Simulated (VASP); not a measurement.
# GdZn (Pm-3m) in VASP: a series of runs

Aim: see how the results for GdZn move with the level of theory and the settings. Levels: LDA, BLYP+D3(BJ), PBEsol. Tasks: single point.

Everything below comes from runs of VASP 6.6.1. Logs are shortened: lines on timing, memory, paths and dates and some standing lists are left out, and cuts for length are marked.

### Step 1. The cell of the first run

The structure is cubic, space group Pm-3m (No. 221). The conventional cell has a = 3.494 Å, b = 3.494 Å, c = 3.494 Å, α = 90.00°, β = 90.00°, γ = 90.00°. Gd (site symmetry m-3m) has 8 Zn at 3.03 Å and 6 Gd at 3.49 Å within 4.0 Å. Within 4.0 Å of Zn (site symmetry m-3m) lie 8 Gd at 3.03 Å and 6 Zn at 3.49 Å.

### Step 2. Single point, LDA, collinear spin, ferromagnetic start

Input file INCAR:

```
ALGO = Normal
EDIFF = 1E-6
ENCUT = 520
GGA = CA
ISIF = 2
ISMEAR = -1
ISPIN = 2
LASPH = T
LCHARG = T
LELF = T
LMAXMIX = 6
LORBIT = 11
LREAL = F
LVHAR = T
LWAVE = F
MAGMOM = 4.9 0
NBANDS = 26
NELM = 150
PREC = Accurate
SIGMA = 0.15
```

Input file KPOINTS:

```
k-points
0
Gamma
  10 10 10
```

Input file POSCAR:

```
GdZn
1.0
    3.4936640060      0.0000000000      0.0000000000
    0.0000000000      3.4936640060      0.0000000000
    0.0000000000      0.0000000000      3.4936640060
Gd Zn
1 1
Direct
    0.0000000000      0.0000000000      0.0000000000
    0.5000000000      0.5000000000      0.5000000000
```

Potentials or basis: VASP PAW PBE potentials, release 64 (Gd, Zn).

On the command line:

```sh
$ cat potpaw_PBE.64/Gd/POTCAR potpaw_PBE.64/Zn/POTCAR > POTCAR
$ mpirun -np 1 vasp_std > vasp.out
```

OUTCAR:

```text
EDIFF = 1E-6
   ENCUT = 520
   GGA = CA
   ISIF = 2
   ISMEAR = -1
   ISPIN = 2
   LASPH = T
   LORBIT = 11
   LREAL = F
   NELM = 150
   PREC = Accurate

 ion  position               nearest neighbor table
   1  0.000  0.000  0.000-   2 3.03   2 3.03   2 3.03   2 3.03   2 3.03   2 3.03   2 3.03   2 3.03

   2  0.500  0.500  0.500-   1 3.03   1 3.03   1 3.03   1 3.03   1 3.03   1 3.03   1 3.03   1 3.03

  LATTYP: Found a simple cubic cell.
 ALAT       =     3.4936640060

  Lattice vectors:

 A1 = (   3.4936640060,   0.0000000000,   0.0000000000)
 A2 = (   0.0000000000,   3.4936640060,   0.0000000000)
 A3 = (   0.0000000000,   0.0000000000,   3.4936640060)

Analysis of symmetry for initial positions (statically):
=====================================================================
 Subroutine PRICEL returns:
 Original cell was already a primitive cell.

 Routine SETGRP: Setting up the symmetry group for a
 simple cubic supercell.

 Subroutine GETGRP returns: Found 48 space group operations
 (whereof 48 operations were pure point group operations)
 out of a pool of 48 trial point group operations.

The static configuration has the point symmetry O_h .

Analysis of symmetry for dynamics (positions and initial velocities):
=====================================================================
 Subroutine PRICEL returns:
 Original cell was already a primitive cell.

 Routine SETGRP: Setting up the symmetry group for a
 simple cubic supercell.

 Subroutine GETGRP returns: Found 48 space group operations
 (whereof 48 operations were pure point group operations)
 out of a pool of 48 trial point group operations.

The dynamic configuration has the point symmetry O_h .

Analysis of structural, dynamic, and magnetic symmetry:
=====================================================================
 Subroutine PRICEL returns:
 Original cell was already a primitive cell.

 Routine SETGRP: Setting up the symmetry group for a
 simple cubic supercell.

 Subroutine GETGRP returns: Found 48 space group operations
 (whereof 48 operations were pure point group operations)
 out of a pool of 48 trial point group operations.

The overall configuration has the point symmetry O_h .

 Subroutine INISYM returns: Found 48 space group operations
 (whereof 48 operations are pure point group operations),
 and found     1 'primitive' translations

----------------------------------------------------------------------------------------

                                     Primitive cell

  volume of cell :      42.6426

  direct lattice vectors                    reciprocal lattice vectors
     3.493664006  0.000000000  0.000000000     0.286232448  0.000000000  0.000000000
     0.000000000  3.493664006  0.000000000     0.000000000  0.286232448  0.000000000
     0.000000000  0.000000000  3.493664006     0.000000000  0.000000000  0.286232448

  length of vectors
     3.493664006  3.493664006  3.493664006     0.286232448  0.286232448  0.286232448

  position of ions in fractional coordinates (direct lattice)
     0.000000000  0.000000000  0.000000000
     0.500000000  0.500000000  0.500000000

  ion indices of the primitive-cell ions
   primitive index   ion index
                 1           1
                 2           2

----------------------------------------------------------------------------------------

 KPOINTS: k-points

Automatic generation of k-mesh.
 Grid dimensions read from file:
 generate k-points for:   10   10   10

 Generating k-lattice:

  Cartesian coordinates                     Fractional coordinates (reciprocal lattice)
     0.028623245  0.000000000  0.000000000     0.100000000  0.000000000  0.000000000
     0.000000000  0.028623245  0.000000000     0.000000000  0.100000000  0.000000000
     0.000000000  0.000000000  0.028623245     0.000000000  0.000000000  0.100000000

  Length of vectors
     0.028623245  0.028623245  0.028623245

  Shift w.r.t. Gamma in fractional coordinates (k-lattice)
     0.000000000  0.000000000  0.000000000

 Subroutine IBZKPT returns following result:
 ===========================================

 Found     56 irreducible k-points:

 Following reciprocal coordinates:
            Coordinates               Weight
  0.000000  0.000000  0.000000      1.000000
  0.100000  0.000000  0.000000      6.000000
  0.200000  0.000000  0.000000      6.000000
  0.300000  0.000000  0.000000      6.000000
  0.400000  0.000000  0.000000      6.000000
  0.500000  0.000000  0.000000      3.000000
[... 16 lines left out ...]
  0.200000  0.100000  0.100000     24.000000
  0.300000  0.100000  0.100000     24.000000
 [... further k-points ...]
   k-points           NKPTS =     56   k-points in BZ     NKDIM =     56   number of bands    NBANDS=     26
   number of dos      NEDOS =    301   number of ions     NIONS =      2
   total plane-waves  NPLWV =  21952
   dimension x,y,z NGX =    28 NGY =   28 NGZ =   28
   dimension x,y,z NGXF=    56 NGYF=   56 NGZF=   56
   ions per type =               1   1
   NGX,Y,Z   is equivalent  to a cutoff of  13.32, 13.32, 13.32 a.u.
   NGXF,Y,Z  is equivalent  to a cutoff of  26.65, 26.65, 26.65 a.u.
 SYSTEM =  unknown system
   PREC   = accura    normal or accurate (medium, high low for compatibility)
   ISTART =      0    job   : 0-new  1-cont  2-samecut
   ICHARG =      2    charge: 1-file 2-atom 10-const
   ISPIN  =      2    spin polarized calculation?
   LNONCOLLINEAR =      F non collinear calculations
   LSORBIT =      F    spin-orbit coupling
   LASPH  =      T    aspherical Exc in radial PAW
   ENCUT  =  520.0 eV  38.22 Ry    6.18 a.u.   6.50  6.50  6.50*2*pi/ulx,y,z
   NELM   =    150;   NELMIN=  2; NELMDL= -5     # of ELM steps
   EDIFF  = 0.1E-05   stopping-criterion for ELM
   LREAL  =      F    real-space projection
   EDIFFG = 0.1E-04   stopping-criterion for IOM
   NSW    =      0    number of steps for IOM
   IBRION =     -1    ionic relax: 0-MD 1-quasi-New 2-CG
   NFREE  =      0    steps in history (QN), initial steepest desc. (CG)
   ISIF   =      2    stress and relaxation
   ISYM   =      2    0-nonsym 1-usesym 2-fastsym
   POTIM  = 0.5000    time-step for ionic-motion
   TEBEG  =    0.0;   TEEND  =   0.0 temperature during run
   PSTRESS=    0.0 pullay stress
   NELECT =      30.0000    total number of electrons
   NUPDOWN=      -1.0000    fix difference up-down
   EMIN   =  10.00;   EMAX   =-10.00  energy-range for DOS
   EFERMI =   0.00;   METHOD = LEGACY
   ISMEAR =    -1;   SIGMA  =   0.15  broadening in eV -4-tet -1-fermi 0-gaus
   EFERMI_NEDOS =   21; number of points for ismear=-14 and -15
   IALGO  =     38    algorithm
   IMIX   =      4    mixing-type and parameters
     AMIX     =   0.40;   BMIX     =  1.00
     AMIX_MAG =   1.60;   BMIX_MAG =  1.00
  volume/ion in A,a.u.               =      21.32       143.88
  Fermi-wavevector in a.u.,A,eV,Ry     =   1.456020  2.751480 28.844287  2.119995
  Thomas-Fermi vector in A             =   2.572987
   LORBIT       =     11    0 simple, 1 ext, 2 COOP (PROOUT), +10 PAW based schemes
   GGA     = CA    functional components
   LHFCALC =     F    Hartree Fock is set to
   AEXX    =    0.0000 exact exchange contribution
   IVDW    =     0    specifies the selected vdW correction
   LEPSILON=     F    determine dielectric tensor
   LRPA    =     F    only Hartree local field effects (RPA)
 spin polarized calculation
  energy-cutoff  :      520.00
  volume of cell :       42.64
 maximum number of plane-waves:      1189
 NGX is ok and might be reduce to    28
   NGX = 13   NGY = 13   NGZ = 13

 number of electron      30.0000016 magnetization       7.2204015

 Free energy of the ion-electron system (eV)
  ---------------------------------------------------
  ext. energy  EPLUGINS =         0.00000000
  ---------------------------------------------------
  free energy    TOTEN  =       -14.35653526 eV

  energy without entropy =      -14.18486291  energy(sigma->0) =      -14.27069909

 E-fermi :   3.1586     XC(G=0): -11.3975

 val. band max:        3.1494828265   @ k =   0.5000   0.0000   0.0000
 cond. band min:       3.1670630983   @ k =   0.2000   0.0000   0.0000
 fundamental gap:      0.0175802718
 Fermi energy:         3.1586155296

 spin component 1

 k-point     1 :       0.0000    0.0000    0.0000
  band No.  band energies     occupation
      1     -41.2633      1.00000
      2     -18.6713      1.00000
      3     -18.6713      1.00000
      4     -18.6713      1.00000
      5      -4.2366      1.00000
      6      -4.2191      1.00000
[... 18 lines left out ...]
     25       8.3949      0.00000
     26      12.7652      0.00000
[... 644 lines left out ...]
      4     -18.6850      1.00000
      5      -4.1417      1.00000
      6      -4.0493      1.00000
[... 18 lines left out ...]
     25      11.9737      0.00000
     26      13.2861      0.00000

 [... further k-points ...]

 spin component 2

 k-point     1 :       0.0000    0.0000    0.0000
  band No.  band energies     occupation
      1     -38.4111      1.00000
      2     -16.5247      1.00000
      3     -16.5247      1.00000
      4     -16.5247      1.00000
      5      -4.1905      1.00000
      6      -4.1905      1.00000
[... 18 lines left out ...]
     25       8.9807      0.00000
     26      13.3686      0.00000
[... 644 lines left out ...]
      4     -16.5404      1.00000
      5      -4.1154      1.00000
      6      -4.0251      1.00000
[... 18 lines left out ...]
     25      12.7191      0.00000
     26      13.7051      0.00000

 [... further k-points ...]

------------------------ aborting loop because EDIFF is reached ----------------------------------------

  FORCE on cell =-STRESS in cart. coord.  units (eV):
  Direction    XX          YY          ZZ          XY          YZ          ZX
  --------------------------------------------------------------------------------------
  -------------------------------------------------------------------------------------
  Total        0.0576780      0.0576780      0.0576780      0.0000000     -0.0000000      0.0000000
  in kB        2.1670910      2.1670910      2.1670910      0.0000000     -0.0000000      0.0000000
  external PRESSURE =       2.1670910 kB  Pullay stress =       0.0000000 kB

 VOLUME and BASIS-vectors are now :
 -----------------------------------------------------------------------------
  energy-cutoff  :      520.00
  volume of cell :       42.64
      direct lattice vectors                 reciprocal lattice vectors
     3.493664006  0.000000000  0.000000000     0.286232448  0.000000000  0.000000000
     0.000000000  3.493664006  0.000000000     0.000000000  0.286232448  0.000000000
     0.000000000  0.000000000  3.493664006     0.000000000  0.000000000  0.286232448

 POSITION                                       TOTAL-FORCE (eV/Angst)
 -----------------------------------------------------------------------------------
      0.00000      0.00000      0.00000         0.000000      0.000000      0.000000
      1.74683      1.74683      1.74683         0.000000      0.000000      0.000000
 -----------------------------------------------------------------------------------
    total drift:                                0.000000      0.000000      0.000000

  FREE ENERGIE OF THE ION-ELECTRON SYSTEM (eV)
  ---------------------------------------------------
  free  energy   TOTEN  =       -14.3565352647 eV

  energy  without entropy=      -14.1848629081  energy(sigma->0) =      -14.27069909

 total charge

# of ion       s       p       d       f       tot
--------------------------------------------------
    1        2.052   5.556   0.589   7.058  15.255
    2        0.723   0.444   9.695   0.000  10.862
--------------------------------------------------
tot          2.775   6.000  10.284   7.058  26.118

 magnetization (x)

# of ion       s       p       d       f       tot
--------------------------------------------------
    1        0.003  -0.046   0.158   6.708   6.823
    2       -0.019   0.015   0.010   0.000   0.006
--------------------------------------------------
tot         -0.016  -0.031   0.169   6.708   6.829
```

Wall time 2.4 min (1 thread of Intel Xeon Platinum 8488C (Sapphire Rapids), shared host); peak memory 0.24 GiB.

What came out:

```yaml
Free_energy: -14.3565 eV
Pressure: 0.2 GPa
Net_moment: 7.22 μB per cell
Site_moments: Gd +6.82; Zn +0.01 μB
Valence_electrons_inside_the_program's_atomic_spheres: Gd 15.26; Zn 10.86
```

Levels at points of the mesh, in eV from the Fermi level:
Spin up:
```
           k point  band 17  band 18  band 19  band 20  band 21  band 22
(0.00, 0.00, 0.00)    -3.96    -0.46    -0.46     4.75     4.75     4.75
(0.50, 0.00, 0.00)    -3.67    -3.65    -0.01     1.23     1.23     4.91
(0.50, 0.50, 0.00)    -3.93    -0.05     0.29     0.29     2.90     2.90
(0.50, 0.50, 0.50)    -2.39    -2.39    -2.39    -0.26     6.37     6.37
```
Spin down:
```
           k point  band 9  band 10  band 11  band 12  band 13  band 14
(0.00, 0.00, 0.00)   -7.13    -7.09     0.28     0.28     0.70     0.70
(0.50, 0.00, 0.00)   -7.11    -3.67    -3.21     0.61     0.70     0.77
(0.50, 0.50, 0.00)   -6.97    -4.19     0.09     0.09     0.67     0.70
(0.50, 0.50, 0.50)   -6.96    -1.99    -1.99    -1.99    -1.17     0.75
```

Caveat: the PAW data sets were made with another functional, which shifts forces and pressure a little; spin-orbit coupling is left out, which moves the levels of the heavy elements; semilocal functionals describe open f shells poorly, which spoils levels, moments and volumes. The state reached can hang on the start; a lower one may exist.

### Step 3. Single point, BLYP+D3(BJ), collinear spin, ferromagnetic start

This run uses another cell than the first one, of 21.90 Å³/atom.

Input file INCAR:

```
SYSTEM = GdZn
PREC = Accurate
ENCUT = 520
EDIFF = 1E-6
ISMEAR = -1
SIGMA = 0.15
LREAL = .FALSE.
LASPH = .TRUE.
NELM = 150
ALGO = Normal
ISIF = 2
LWAVE = .FALSE.
LCHARG = .FALSE.
ISPIN = 2
MAGMOM = 4.9 0
LORBIT = 11
LMAXMIX = 6
GGA = B5
ALDAX = 1.0
AGGAX = 1.0
AGGAC = 1.0
ALDAC = 0.0
IVDW = 12
VDW_S6 = 1.0
VDW_S8 = 2.6996
VDW_A1 = 0.4298
VDW_A2 = 4.2359
NBANDS = 26
```

Input file KPOINTS:

```
Automatic mesh
0
G
  10 10 10
  0 0 0
```

Input file POSCAR:

```
GdZn
1.0
    3.5249774060      0.0000000000      0.0000000000
    0.0000000000      3.5249774060      0.0000000000
    0.0000000000      0.0000000000      3.5249774060
Gd Zn
1 1
Direct
    0.0000000000      0.0000000000      0.0000000000
    0.5000000000      0.5000000000      0.5000000000
```

Potentials or basis: VASP PAW PBE potentials, release 64 (Gd, Zn).

On the command line:

```sh
$ cat potpaw_PBE.64/Gd/POTCAR potpaw_PBE.64/Zn/POTCAR > POTCAR
$ mpirun -np 1 vasp_std > vasp.out
```

Wall time 2.5 min (1 thread of Intel Xeon Platinum 8488C (Sapphire Rapids), shared host); peak memory 0.27 GiB.

The run converged. Its results:

| Item | Value |
| --- | --- |
| Free energy | -13.8638 eV |
| Pressure | 0.1 GPa |
| Net moment | 7.23 μB per cell |
| Site moments | Gd +6.83; Zn -0.00 μB |
| Valence electrons inside the program's atomic spheres | Gd 15.28; Zn 10.87 |
| Dispersion energy per atom | -1.094 eV |

Levels at points of the mesh, in eV from the Fermi level:
Spin up:
```tsv
k point	band 17	band 18	band 19	band 20	band 21	band 22
(0.00, 0.00, 0.00)	-4.26	-0.46	-0.46	4.48	4.48	4.48
(0.50, 0.00, 0.00)	-3.81	-3.54	-0.02	1.18	1.18	4.63
(0.50, 0.50, 0.00)	-4.24	-0.06	0.29	0.29	2.76	2.76
(0.50, 0.50, 0.50)	-2.28	-2.28	-2.28	-0.48	6.20	6.20
```
Spin down:
| k point | band 9 | band 10 | band 11 | band 12 | band 13 | band 14 |
| --- | --- | --- | --- | --- | --- | --- |
| (0.00, 0.00, 0.00) | -7.23 | -7.02 | 0.39 | 0.39 | 0.71 | 0.71 |
| (0.50, 0.00, 0.00) | -7.21 | -3.81 | -3.08 | 0.61 | 0.72 | 0.77 |
| (0.50, 0.50, 0.00) | -7.09 | -4.24 | 0.07 | 0.07 | 0.68 | 0.75 |
| (0.50, 0.50, 0.50) | -7.08 | -1.94 | -1.94 | -1.94 | -1.33 | 0.77 |

Caveat: the dispersion term is far too large for a dense solid, which distorts pressure and volume; the PAW data sets were made with another functional, which shifts forces and pressure a little; spin-orbit coupling is left out, which moves the levels of the heavy elements; semilocal functionals describe open f shells poorly, which spoils levels, moments and volumes. The state reached can hang on the start; a lower one may exist.

(Part 1 of 2 ends here.)
